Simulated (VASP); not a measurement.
# CsCo2S2 (I4/mmm) in VASP: notebook

One crystal, CsCo2S2, is run at these levels: PBE; tasks: single point.

Everything below comes from runs of VASP 6.6.1. Logs are shortened: lines on timing, memory, paths and dates and some standing lists are left out, and cuts for length are marked.

### Step 1. Starting point

Symmetry: I4/mmm, No. 139, tetragonal system. The conventional cell has a = 3.766 Å, b = 3.766 Å, c = 14.736 Å, α = 90.00°, β = 90.00°, γ = 90.00°. Cs (site symmetry 4/mmm) has 8 S at 3.52 Å and 4 Cs at 3.77 Å as nearest neighbours. Co (site symmetry -4m2) is surrounded by 4 S at 2.33 Å and 4 Co at 2.66 Å. S (site symmetry 4mm) is surrounded by 4 Co at 2.33 Å.

The cell comes from a database or a generator and needn't be the stable form of this composition.

### Step 2. Single point, PBE, collinear spin, typed start

INCAR reads:

```
SYSTEM = CsCo2S2
ALGO     = Normal         ! electronic algorithm
EDIFF    = 1E-6           ! SCF threshold, eV
ENCUT    = 520            ! plane-wave cutoff, eV
GGA      = PE             ! functional
ISIF     = 2              ! what is computed and relaxed
ISMEAR   = 0              ! smearing method
ISPIN    = 2              ! spin polarisation
LASPH    = .True.         ! aspherical terms in the spheres
LCHARG   = .False.        ! write CHGCAR
LMAXMIX  = 4              ! l up to which the mixer works
LORBIT   = 11             ! projections on sites
LREAL    = .False.        ! projectors in reciprocal space
LWAVE    = .False.        ! write WAVECAR
MAGMOM   = 0 3 3 0 0      ! initial moments
NBANDS   = 32             ! bands
NELM     = 150            ! most SCF steps
PREC     = Accurate       ! precision mode
SIGMA    = 0.1            ! smearing width, eV
```

KPOINTS reads:

```
k-points
0
Gamma
  6 6 6
  0 0 0
```

POSCAR reads:

```
CsCo2S2
1.0
   -1.8828744169      1.8828744169      7.3679823792
    1.8828744169     -1.8828744169      7.3679823792
    1.8828744169      1.8828744169     -7.3679823792
Cs Co S
1 2 2
Direct
    0.0000000000      0.0000000000      0.0000000000
    0.7500000000      0.2500000000      0.5000000000
    0.2500000000      0.7500000000      0.5000000000
    0.3434561400      0.3434561400      0.0000000000
    0.6565438600      0.6565438600      0.0000000000
```

Potentials or basis: VASP PAW PBE potentials, release 64 (Cs_sv, Co, S).

On the command line:

```console
$ cat potpaw_PBE.64/Cs_sv/POTCAR potpaw_PBE.64/Co/POTCAR potpaw_PBE.64/S/POTCAR > POTCAR
$ mpirun -np 1 vasp_std > vasp.out
```

OUTCAR:

```text
SYSTEM = CsCo2S2
   EDIFF = 1E-6
   ENCUT = 520
   GGA = PE
   ISIF = 2
   ISMEAR = 0
   ISPIN = 2
   LASPH = .True.
   LORBIT = 11
   LREAL = .False.
   NELM = 150
   PREC = Accurate

 ion  position               nearest neighbor table
   1  0.000  0.000  0.000-
   2  0.750  0.250  0.500-   4 2.33   5 2.33   4 2.33   5 2.33   3 2.66   3 2.66   3 2.66   3 2.66

   3  0.250  0.750  0.500-   4 2.33   5 2.33   4 2.33   5 2.33   2 2.66   2 2.66   2 2.66   2 2.66

   4  0.343  0.343  0.000-   3 2.33   2 2.33   2 2.33   3 2.33
   5  0.657  0.657  0.000-   3 2.33   2 2.33   2 2.33   3 2.33

  LATTYP: Found a body centered tetragonal cell.
 ALAT       =     3.7657488338
 C/A-ratio  =     3.9131565616

  Lattice vectors:

 A1 = (  -1.8828744169,   1.8828744169,   7.3679823792)
 A2 = (   1.8828744169,  -1.8828744169,   7.3679823792)
 A3 = (   1.8828744169,   1.8828744169,  -7.3679823792)

Analysis of symmetry for initial positions (statically):
=====================================================================
 Subroutine PRICEL returns:
 Original cell was already a primitive cell.

 Routine SETGRP: Setting up the symmetry group for a
 body centered tetragonal supercell.

 Subroutine GETGRP returns: Found 16 space group operations
 (whereof 16 operations were pure point group operations)
 out of a pool of 16 trial point group operations.

The static configuration has the point symmetry D_4h.

Analysis of symmetry for dynamics (positions and initial velocities):
=====================================================================
 Subroutine PRICEL returns:
 Original cell was already a primitive cell.

 Routine SETGRP: Setting up the symmetry group for a
 body centered tetragonal supercell.

 Subroutine GETGRP returns: Found 16 space group operations
 (whereof 16 operations were pure point group operations)
 out of a pool of 16 trial point group operations.

The dynamic configuration has the point symmetry D_4h.

Analysis of structural, dynamic, and magnetic symmetry:
=====================================================================
 Subroutine PRICEL returns:
 Original cell was already a primitive cell.

 Routine SETGRP: Setting up the symmetry group for a
 body centered tetragonal supercell.

 Subroutine GETGRP returns: Found 16 space group operations
 (whereof 16 operations were pure point group operations)
 out of a pool of 16 trial point group operations.

The overall configuration has the point symmetry D_4h.

 Subroutine INISYM returns: Found 16 space group operations
 (whereof 16 operations are pure point group operations),
 and found     1 'primitive' translations

----------------------------------------------------------------------------------------

                                     Primitive cell

  volume of cell :     104.4844

  direct lattice vectors                    reciprocal lattice vectors
    -1.882874417  1.882874417  7.367982379     0.000000000  0.265551433  0.067861183
     1.882874417 -1.882874417  7.367982379     0.265551433  0.000000000  0.067861183
     1.882874417  1.882874417 -7.367982379     0.265551433  0.265551433  0.000000000

  length of vectors
     7.834385520  7.834385520  7.834385520     0.274085213  0.274085213  0.375546438

  position of ions in fractional coordinates (direct lattice)
     0.000000000  0.000000000  0.000000000
     0.750000000  0.250000000  0.500000000
     0.250000000  0.750000000  0.500000000
     0.343456140  0.343456140  0.000000000
     0.656543860  0.656543860  0.000000000

  ion indices of the primitive-cell ions
   primitive index   ion index
                 1           1
                 2           2
                 3           3
                 4           4
                 5           5

----------------------------------------------------------------------------------------

 KPOINTS: k-points

Automatic generation of k-mesh.
 Grid dimensions read from file:
 generate k-points for:    6    6    6

 Generating k-lattice:

  Cartesian coordinates                     Fractional coordinates (reciprocal lattice)
     0.000000000  0.044258572  0.011310197     0.166666667  0.000000000  0.000000000
     0.044258572  0.000000000  0.011310197     0.000000000  0.166666667  0.000000000
     0.044258572  0.044258572  0.000000000     0.000000000  0.000000000  0.166666667

  Length of vectors
     0.045680869  0.045680869  0.062591073

  Shift w.r.t. Gamma in fractional coordinates (k-lattice)
     0.000000000  0.000000000  0.000000000

 Subroutine IBZKPT returns following result:
 ===========================================

 Found     30 irreducible k-points:

 Following reciprocal coordinates:
            Coordinates               Weight
  0.000000  0.000000  0.000000      1.000000
  0.166667  0.000000  0.000000      8.000000
  0.333333  0.000000  0.000000      8.000000
  0.500000  0.000000 -0.000000      4.000000
  0.166667  0.166667 -0.000000      8.000000
  0.333333  0.166667  0.000000     16.000000
[... 16 lines left out ...]
 -0.333333 -0.333333  0.166667      8.000000
 -0.166667 -0.333333  0.166667      8.000000
 [... further k-points ...]
   k-points           NKPTS =     30   k-points in BZ     NKDIM =     30   number of bands    NBANDS=     32
   number of dos      NEDOS =    301   number of ions     NIONS =      5
   total plane-waves  NPLWV = 216000
   dimension x,y,z NGX =    60 NGY =   60 NGZ =   60
   dimension x,y,z NGXF=   120 NGYF=  120 NGZF=  120
   ions per type =               1   2   2
   NGX,Y,Z   is equivalent  to a cutoff of  12.73, 12.73, 12.73 a.u.
   NGXF,Y,Z  is equivalent  to a cutoff of  25.46, 25.46, 25.46 a.u.
 SYSTEM =  CsCo2S2
   PREC   = accura    normal or accurate (medium, high low for compatibility)
   ISTART =      0    job   : 0-new  1-cont  2-samecut
   ICHARG =      2    charge: 1-file 2-atom 10-const
   ISPIN  =      2    spin polarized calculation?
   LNONCOLLINEAR =      F non collinear calculations
   LSORBIT =      F    spin-orbit coupling
   LASPH  =      T    aspherical Exc in radial PAW
   ENCUT  =  520.0 eV  38.22 Ry    6.18 a.u.  14.57 14.57 14.57*2*pi/ulx,y,z
   NELM   =    150;   NELMIN=  2; NELMDL= -5     # of ELM steps
   EDIFF  = 0.1E-05   stopping-criterion for ELM
   LREAL  =      F    real-space projection
[... 7 lines left out ...]
   TEBEG  =    0.0;   TEEND  =   0.0 temperature during run
   PSTRESS=    0.0 pullay stress
   NELECT =      39.0000    total number of electrons
   NUPDOWN=      -1.0000    fix difference up-down
   EMIN   =  10.00;   EMAX   =-10.00  energy-range for DOS
   EFERMI =   0.00;   METHOD = LEGACY
   ISMEAR =     0;   SIGMA  =   0.10  broadening in eV -4-tet -1-fermi 0-gaus
   EFERMI_NEDOS =   21; number of points for ismear=-14 and -15
   IALGO  =     38    algorithm
   IMIX   =      4    mixing-type and parameters
     AMIX     =   0.40;   BMIX     =  1.00
     AMIX_MAG =   1.60;   BMIX_MAG =  1.00
  volume/ion in A,a.u.               =      20.90       141.02
  Fermi-wavevector in a.u.,A,eV,Ry     =   1.178725  2.227468 18.903844  1.389393
  Thomas-Fermi vector in A             =   2.315049
   LORBIT       =     11    0 simple, 1 ext, 2 COOP (PROOUT), +10 PAW based schemes
   GGA     = PE    functional components
   LHFCALC =     F    Hartree Fock is set to
   AEXX    =    0.0000 exact exchange contribution
   IVDW    =     0    specifies the selected vdW correction
   LEPSILON=     F    determine dielectric tensor
   LRPA    =     F    only Hartree local field effects (RPA)
 spin polarized calculation
 Gauss-broadening in eV      SIGMA  =   0.10
  energy-cutoff  :      520.00
  volume of cell :      104.48
 maximum number of plane-waves:      2832
 NGX is ok and might be reduce to    60
   NGX = 29   NGY = 29   NGZ = 29

 number of electron      39.0000000 magnetization       4.1593925

 Free energy of the ion-electron system (eV)
  ---------------------------------------------------
  ext. energy  EPLUGINS =         0.00000000
  ---------------------------------------------------
  free energy    TOTEN  =       -25.94353743 eV

  energy without entropy =      -25.92652075  energy(sigma->0) =      -25.93502909

 E-fermi :   5.4043     XC(G=0):  -9.9980

 val. band max:        5.3889183258   @ k =  -0.1667  -0.3333   0.1667
 cond. band min:       5.4197517742   @ k =   0.1667   0.1667  -0.0000
 fundamental gap:      0.0308334484
 Fermi energy:         5.4043498192

 spin component 1

 k-point     1 :       0.0000    0.0000    0.0000
  band No.  band energies     occupation
      1     -17.0471      1.00000
      2      -8.7442      1.00000
      3      -8.0913      1.00000
      4      -3.7136      1.00000
      5      -3.1616      1.00000
      6      -3.1616      1.00000
[... 805 lines left out ...]
     30      12.3610      0.00000
     31      12.5006      0.00000

 [... further k-points ...]

 spin component 2

 k-point     1 :       0.0000    0.0000    0.0000
  band No.  band energies     occupation
      1     -17.0344      1.00000
      2      -8.5534      1.00000
      3      -7.8763      1.00000
      4      -3.6752      1.00000
      5      -3.1425      1.00000
      6      -3.1425      1.00000
[... 805 lines left out ...]
     30      12.6239      0.00000
     31      12.6444      0.00000

 [... further k-points ...]

 [bands above 31 left out]

------------------------ aborting loop because EDIFF is reached ----------------------------------------

  FORCE on cell =-STRESS in cart. coord.  units (eV):
  Direction    XX          YY          ZZ          XY          YZ          ZX
  --------------------------------------------------------------------------------------
  -------------------------------------------------------------------------------------
  Total       -0.8352534     -0.8352534     -2.0200589      0.0000000      0.0000000      0.0000000
  in kB      -12.8078888    -12.8078888    -30.9758580      0.0000000      0.0000000      0.0000000
  external PRESSURE =     -18.8638785 kB  Pullay stress =       0.0000000 kB

 VOLUME and BASIS-vectors are now :
 -----------------------------------------------------------------------------
  energy-cutoff  :      520.00
  volume of cell :      104.48
      direct lattice vectors                 reciprocal lattice vectors
    -1.882874417  1.882874417  7.367982379     0.000000000  0.265551433  0.067861183
     1.882874417 -1.882874417  7.367982379     0.265551433  0.000000000  0.067861183
     1.882874417  1.882874417 -7.367982379     0.265551433  0.265551433  0.000000000

 POSITION                                       TOTAL-FORCE (eV/Angst)
 -----------------------------------------------------------------------------------
      0.00000      0.00000      0.00000        -0.000000     -0.000000      0.000000
      0.00000      1.88287      3.68399        -0.000000     -0.000000      0.000000
      1.88287      0.00000      3.68399        -0.000000     -0.000000      0.000000
      0.00000      0.00000      5.06116         0.000000      0.000000     -0.744671
      0.00000      0.00000      9.67481         0.000000      0.000000      0.744671
 -----------------------------------------------------------------------------------
    total drift:                               -0.000000     -0.000000      0.000000

  FREE ENERGIE OF THE ION-ELECTRON SYSTEM (eV)
  ---------------------------------------------------
  free  energy   TOTEN  =       -25.9435374342 eV

  energy  without entropy=      -25.9265207500  energy(sigma->0) =      -25.93502909

 total charge

# of ion       s       p       d       tot
------------------------------------------
    1        1.837   4.699   0.055   6.591
    2        0.363   0.439   7.306   8.109
    3        0.363   0.439   7.306   8.109
    4        1.322   2.363   0.000   3.685
    5        1.322   2.363   0.000   3.685
--------------------------------------------------
tot          5.207  10.303  14.668  30.178

 magnetization (x)

# of ion       s       p       d       tot
------------------------------------------
    1        0.003   0.005   0.006   0.013
    2        0.007   0.020   1.795   1.822
    3        0.007   0.020   1.795   1.822
    4        0.009   0.133   0.000   0.142
    5        0.009   0.133   0.000   0.142
--------------------------------------------------
tot          0.034   0.312   3.596   3.942
```

Run time: 6.3 min. Hardware: 1 thread of Intel Xeon Platinum 8488C (Sapphire Rapids), shared host; peak memory 0.71 GiB.

Results:

- Free energy: -25.9435 eV
- Pressure: -1.9 GPa
- Largest force: 0.745 eV/Å
- Band gap on the k mesh: none (metal or under the smearing width)
- Net moment: 4.16 μB per cell
- Site moments: Cs +0.01; Co +1.82; S +0.14 μB
- Valence electrons inside the program's atomic spheres: Cs 6.59; Co 8.11; S 3.69

Forces on the atoms (eV/Å):
```
Cs   0.000  0.000  0.000
Co   0.000  0.000  0.000
Co   0.000  0.000  0.000
S    0.000  0.000 -0.745
S    0.000  0.000  0.745
```

Caveat: the k mesh is coarse (spacing up to 0.39 Å⁻¹), so the values aren't converged. Spin-orbit coupling is left out, which matters for the levels of Cs.

(Continued in part 2 of 2.)
